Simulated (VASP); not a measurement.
# PC31 (a cell with a defect) in VASP: single point with HSE06

Aim: the single point of PC31 (a cell with a defect) with HSE06.

Program: VASP 6.6.1. These are calculated values, not measurements. Logs are shortened: lines on timing, memory, paths and dates and some standing lists are left out, and cuts for length are marked.

## Step 1: The cell of the first run

The cell holds a defect, 32 atoms: a = 6.186 Å, b = 6.186 Å, c = 6.186 Å, α = 109.47°, β = 109.47°, γ = 109.47°.

## Step 2: Single point, HSE06, collinear spin

The input, POSCAR:

```
PC31
1.0
   -3.5715817600      3.5715817600      3.5715817600
    3.5715817600     -3.5715817600      3.5715817600
    3.5715817600      3.5715817600     -3.5715817600
C P
31 1
Direct
   -0.0001469320     -0.0005046400      0.5004913210
   -0.0066558460      0.2476546450      0.2484818170
   -0.0001453670      0.4996587490      0.0003262410
    0.0063997590      0.7541334390      0.7549631860
    0.2473076430     -0.0076386630      0.2482253700
    0.2473050690      0.2473971940     -0.0068071740
    0.2453585540      0.4996583700      0.7524843900
    0.2453468280      0.7516541480      0.5004847160
    0.5000182940     -0.0001809250      0.0006509200
    0.4995728670      0.2446200250      0.7527588480
    0.4995663620      0.7519198380      0.2454535390
    0.7545992460      0.0069444390      0.7555149330
    0.7519235020      0.2451795070      0.5004897110
    0.7519140440      0.4996591240      0.2460242110
    0.7546029980      0.7546881860      0.0077839520
    0.0011591470      0.0008173210      0.2546527860
    0.0011428030      0.2538000410      0.0016335370
   -0.0013903390      0.4996559810      0.7529005690
   -0.0013920040      0.7520730920      0.5004924980
    0.2543619070      0.0012595230      0.0020890020
    0.2470035810      0.2466577890      0.7463306480
    0.2254602170      0.4996512960      0.5004626960
    0.2469998280      0.7455071010      0.2474920160
    0.4999970740     -0.0015109830      0.7534879740
    0.4990714960      0.2236573750      0.5005036110
    0.4990454720      0.4996679260      0.2245006820
    0.5000019750      0.7526540280     -0.0006696540
    0.7527569870     -0.0019445750      0.5004867990
    0.7461845500      0.2472402410      0.2480768500
    0.7527548290      0.4996573030     -0.0011006040
    0.7750665400      0.7756460830      0.7764797790
    0.5036738320      0.4996560930      0.5005176350
```

The input, INCAR.step1:

```
ALGO = Normal ; EDIFF = 1E-5
ENCUT = 520 ; GGA = PE
ISIF = 2 ; ISMEAR = -1
ISPIN = 2 ; LASPH = True
LCHARG = False ; LORBIT = 11
LREAL = Auto ; LUSENCCL = False
LWAVE = True ; MAGMOM = 0 0 0 0 0 0 0 0 0 0 0 0 0 0 0 0 0 0 0 0.04 0 0.05 0 0 0 0 0 0.04 0 0.04 0 0.06
NBANDS = 90 ; NELM = 150
NUPDOWN = 1.0 ; PREC = Accurate
SIGMA = 0.01
```

The input, INCAR.step2:

```
ALGO = Normal ; EDIFF = 1E-6
ENCUT = 520 ; GGA = PE
HFSCREEN = 0.2079 ; ISIF = 2
ISMEAR = -1 ; ISPIN = 2
ISTART = 1 ; LASPH = True
LCHARG = False ; LHFCALC = True
LORBIT = 11 ; LREAL = Auto
LUSENCCL = False ; LWAVE = False
MAGMOM = 0 0 0 0 0 0 0 0 0 0 0 0 0 0 0 0 0 0 0 0.04 0 0.05 0 0 0 0 0 0.04 0 0.04 0 0.06 ; NBANDS = 90
NELM = 150 ; NUPDOWN = 1.0
PREC = Accurate ; PRECFOCK = Fast
SIGMA = 0.01
```

The input, KPOINTS:

```
k-points
0
Gamma
  1 1 1
```

Potentials or basis: VASP PAW PBE potentials, release 64 (C, P).

The run is started by

```
> cat potpaw_PBE.64/C/POTCAR potpaw_PBE.64/P/POTCAR > POTCAR
> cp INCAR.step1 INCAR
> mpirun -np 1 vasp_gam > vasp.out
> cp INCAR.step2 INCAR
> mpirun -np 1 vasp_gam > vasp.out
```

OUTCAR:

```text
EDIFF = 1E-6
   ENCUT = 520
   GGA = PE
   HFSCREEN = 0.2079
   ISIF = 2
   ISMEAR = -1
   ISPIN = 2
   ISTART = 1
   LASPH = True
   LHFCALC = True
   LORBIT = 11
   LREAL = Auto
   NELM = 150
   NUPDOWN = 1.0
   PREC = Accurate
   PRECFOCK = Fast

 ion  position               nearest neighbor table
   1  1.000  0.999  0.500-  28 1.53  16 1.53  21 1.53  19 1.53
   2  0.993  0.248  0.248-  22 1.52  29 1.53  17 1.56  16 1.56
   3  1.000  0.500  0.000-  30 1.53  23 1.53  17 1.53  18 1.53
   4  0.006  0.754  0.755-  31 1.52  20 1.53  19 1.55  18 1.55
   5  0.247  0.992  0.248-  25 1.52  23 1.52  16 1.55  20 1.56
   6  0.247  0.247  0.993-  26 1.52  21 1.52  17 1.55  20 1.56
[... 24 lines left out ...]
  31  0.775  0.776  0.776-  12 1.52  15 1.52   4 1.52  32 1.70
  32  0.504  0.500  0.501-  31 1.70  25 1.70  26 1.70  22 1.72

  LATTYP: Found a body centered cubic cell.
 ALAT       =     7.1431635200

  Lattice vectors:

 A1 = (  -3.5715817600,   3.5715817600,   3.5715817600)
 A2 = (   3.5715817600,  -3.5715817600,   3.5715817600)
 A3 = (   3.5715817600,   3.5715817600,  -3.5715817600)

Analysis of symmetry for initial positions (statically):
=====================================================================
 Subroutine PRICEL returns:
 Original cell was already a primitive cell.

 Routine SETGRP: Setting up the symmetry group for a
 body centered cubic supercell.

 Subroutine GETGRP returns: Found  1 space group operations
 (whereof  1 operations were pure point group operations)
 out of a pool of 48 trial point group operations.

The static configuration has the point symmetry C_1 .

Analysis of symmetry for dynamics (positions and initial velocities):
=====================================================================
 Subroutine PRICEL returns:
 Original cell was already a primitive cell.

 Routine SETGRP: Setting up the symmetry group for a
 body centered cubic supercell.

 Subroutine GETGRP returns: Found  1 space group operations
 (whereof  1 operations were pure point group operations)
 out of a pool of 48 trial point group operations.

The dynamic configuration has the point symmetry C_1 .

Analysis of structural, dynamic, and magnetic symmetry:
=====================================================================
 Subroutine PRICEL returns:
 Original cell was already a primitive cell.

 Routine SETGRP: Setting up the symmetry group for a
 body centered cubic supercell.

 Subroutine GETGRP returns: Found  1 space group operations
[... 189 lines left out ...]
  ext. energy  EPLUGINS =         0.00000000
  ---------------------------------------------------
  free energy    TOTEN  =      -323.85220088 eV

  energy without entropy =     -323.85220088  energy(sigma->0) =     -323.85220088

 E-fermi :   9.7628     XC(G=0): -10.8742

 val. band max:       13.6003808289   @ k =   0.0000   0.0000   0.0000
 cond. band min:      14.7918747709   @ k =   0.0000   0.0000   0.0000
 fundamental gap:      1.1914939420
 Fermi energy:        13.9377451405

 spin component 1

 k-point     1 :       0.0000    0.0000    0.0000
  band No.  band energies     occupation
      1     -14.0925      1.00000
      2      -9.4734      1.00000
      3      -9.4732      1.00000
      4      -9.4711      1.00000
      5      -9.2417      1.00000
      6      -9.2152      1.00000
[... 68 lines left out ...]
     75      18.1504      0.00000
     76      18.1505      0.00000
 Fermi energy:         9.7627997265

 spin component 2

 k-point     1 :       0.0000    0.0000    0.0000
  band No.  band energies     occupation
      1     -14.0160      1.00000
      2      -9.4061      1.00000
      3      -9.4059      1.00000
      4      -9.4048      1.00000
      5      -9.2056      1.00000
      6      -9.1664      1.00000
[... 68 lines left out ...]
     75      18.2225      0.00000
     76      18.3865      0.00000
 [bands above 76 left out]

------------------------ aborting loop because EDIFF is reached ----------------------------------------

  FORCE on cell =-STRESS in cart. coord.  units (eV):
  Direction    XX          YY          ZZ          XY          YZ          ZX
  --------------------------------------------------------------------------------------
  -------------------------------------------------------------------------------------
  Total       15.2398556     15.3577251     15.2697883      1.2300264     -1.2895503      1.2349543
  in kB      133.9829863    135.0192504    134.2461431     10.8139217    -11.3372332     10.8572462
  external PRESSURE =     134.4161266 kB  Pullay stress =       0.0000000 kB

 VOLUME and BASIS-vectors are now :
 -----------------------------------------------------------------------------
  energy-cutoff  :      520.00
  volume of cell :      182.24
      direct lattice vectors                 reciprocal lattice vectors
    -3.571581760  3.571581760  3.571581760     0.000000000  0.139993995  0.139993995
     3.571581760 -3.571581760  3.571581760     0.139993995  0.000000000  0.139993995
     3.571581760  3.571581760 -3.571581760     0.139993995  0.139993995  0.000000000

 POSITION                                       TOTAL-FORCE (eV/Angst)
 -----------------------------------------------------------------------------------
      1.78627      1.78882      5.35329        -0.491206      0.500062      0.375946
     -1.77582      3.55076      3.54486        -0.423390     -0.391815     -0.388353
     -1.78533      1.78766      5.35447        -0.491065      0.388014      0.485486
      5.36700      0.02582      0.01989        -0.203141     -0.491902     -0.488480
      3.54758     -1.77446      3.54102         0.409480      0.387131     -0.409606
      3.54760      3.54694     -1.78040         0.407972     -0.414563      0.382744
[... 24 lines left out ...]
      2.77533      2.77119      2.76524         0.180237     -0.301071     -0.298502
      1.77329      1.80199      1.79584        -1.062659      1.061734      1.062354
 -----------------------------------------------------------------------------------
    total drift:                                0.019037      0.014080     -0.042454

  FREE ENERGIE OF THE ION-ELECTRON SYSTEM (eV)
  ---------------------------------------------------
  free  energy   TOTEN  =      -323.8522008778 eV

  energy  without entropy=     -323.8522008778  energy(sigma->0) =     -323.85220088

 total charge

# of ion       s       p       d       tot
------------------------------------------
    1        0.828   1.788   0.000   2.616
    2        0.825   1.758   0.000   2.583
    3        0.828   1.788   0.000   2.616
    4        0.824   1.751   0.000   2.575
    5        0.825   1.760   0.000   2.585
    6        0.825   1.760   0.000   2.585
[... 24 lines left out ...]
   31        0.844   1.842   0.000   2.686
   32        0.997   1.788   0.000   2.786
--------------------------------------------------
tot         26.821  56.671   0.000  83.492

 magnetization (x)

# of ion       s       p       d       tot
------------------------------------------
    1       -0.001   0.003   0.000   0.003
    2       -0.001   0.001   0.000   0.000
    3       -0.001   0.003   0.000   0.003
    4       -0.000  -0.001   0.000  -0.001
    5       -0.001   0.002   0.000   0.001
    6       -0.001   0.002   0.000   0.002
[... 24 lines left out ...]
   31        0.004  -0.004   0.000  -0.000
   32        0.005   0.061   0.000   0.065
--------------------------------------------------
tot          0.189   0.092   0.000   0.282
```

It took 2.2 min on 1 × NVIDIA H100 80GB with 1 thread of AMD EPYC 7R13 (Zen 3), shared host; peak memory 1.3 GiB.

Results:

| Property | Result |
| --- | --- |
| Free energy | -323.8522 eV |
| Pressure | 13.4 GPa |
| Largest force | 1.840 eV/Å |
| Net moment | 1.00 μB per cell |
| Site moments | C +0.00, -0.00, +0.04, +0.06 (each value once); P +0.07 μB |
| Valence electrons inside the program's atomic spheres | C 2.62, 2.58, 2.59, 2.61, 2.71, 2.69 (each value once); P 2.79 |

Forces in eV/Å, atoms in the order of the input:
```
C   -0.491  0.500  0.376
C   -0.423 -0.392 -0.388
C   -0.491  0.388  0.485
C   -0.203 -0.492 -0.488
C    0.409  0.387 -0.410
C    0.408 -0.415  0.383
C    0.387  0.425 -0.387
C    0.387 -0.392  0.426
C   -0.379  0.500  0.486
C   -0.384 -0.414 -0.410
C   -0.383 -0.413 -0.408
C    0.410  0.387 -0.409
C    0.488 -0.494  0.204
C    0.493  0.207 -0.489
C    0.410 -0.412  0.385
C   -0.011  0.072 -0.010
C   -0.009 -0.009  0.074
C    0.033  0.085 -0.032
C    0.034 -0.036  0.086
C   -0.030 -0.024 -0.023
C   -0.069  0.013 -0.010
C   -0.206  0.210  0.205
C   -0.073 -0.009  0.012
C    0.009  0.072  0.010
C    0.298 -0.305 -0.177
C    0.297 -0.182 -0.301
C    0.014  0.008  0.073
C    0.023 -0.024  0.031
C   -0.087 -0.035 -0.031
C    0.024  0.031 -0.024
C    0.180 -0.301 -0.299
P   -1.063  1.062  1.062
```

Caveat: the k points lie up to 1.24 Å⁻¹ apart; the PAW data sets were made with another functional, which shifts forces and pressure a little; the total moment is fixed, so each spin has its own Fermi level.
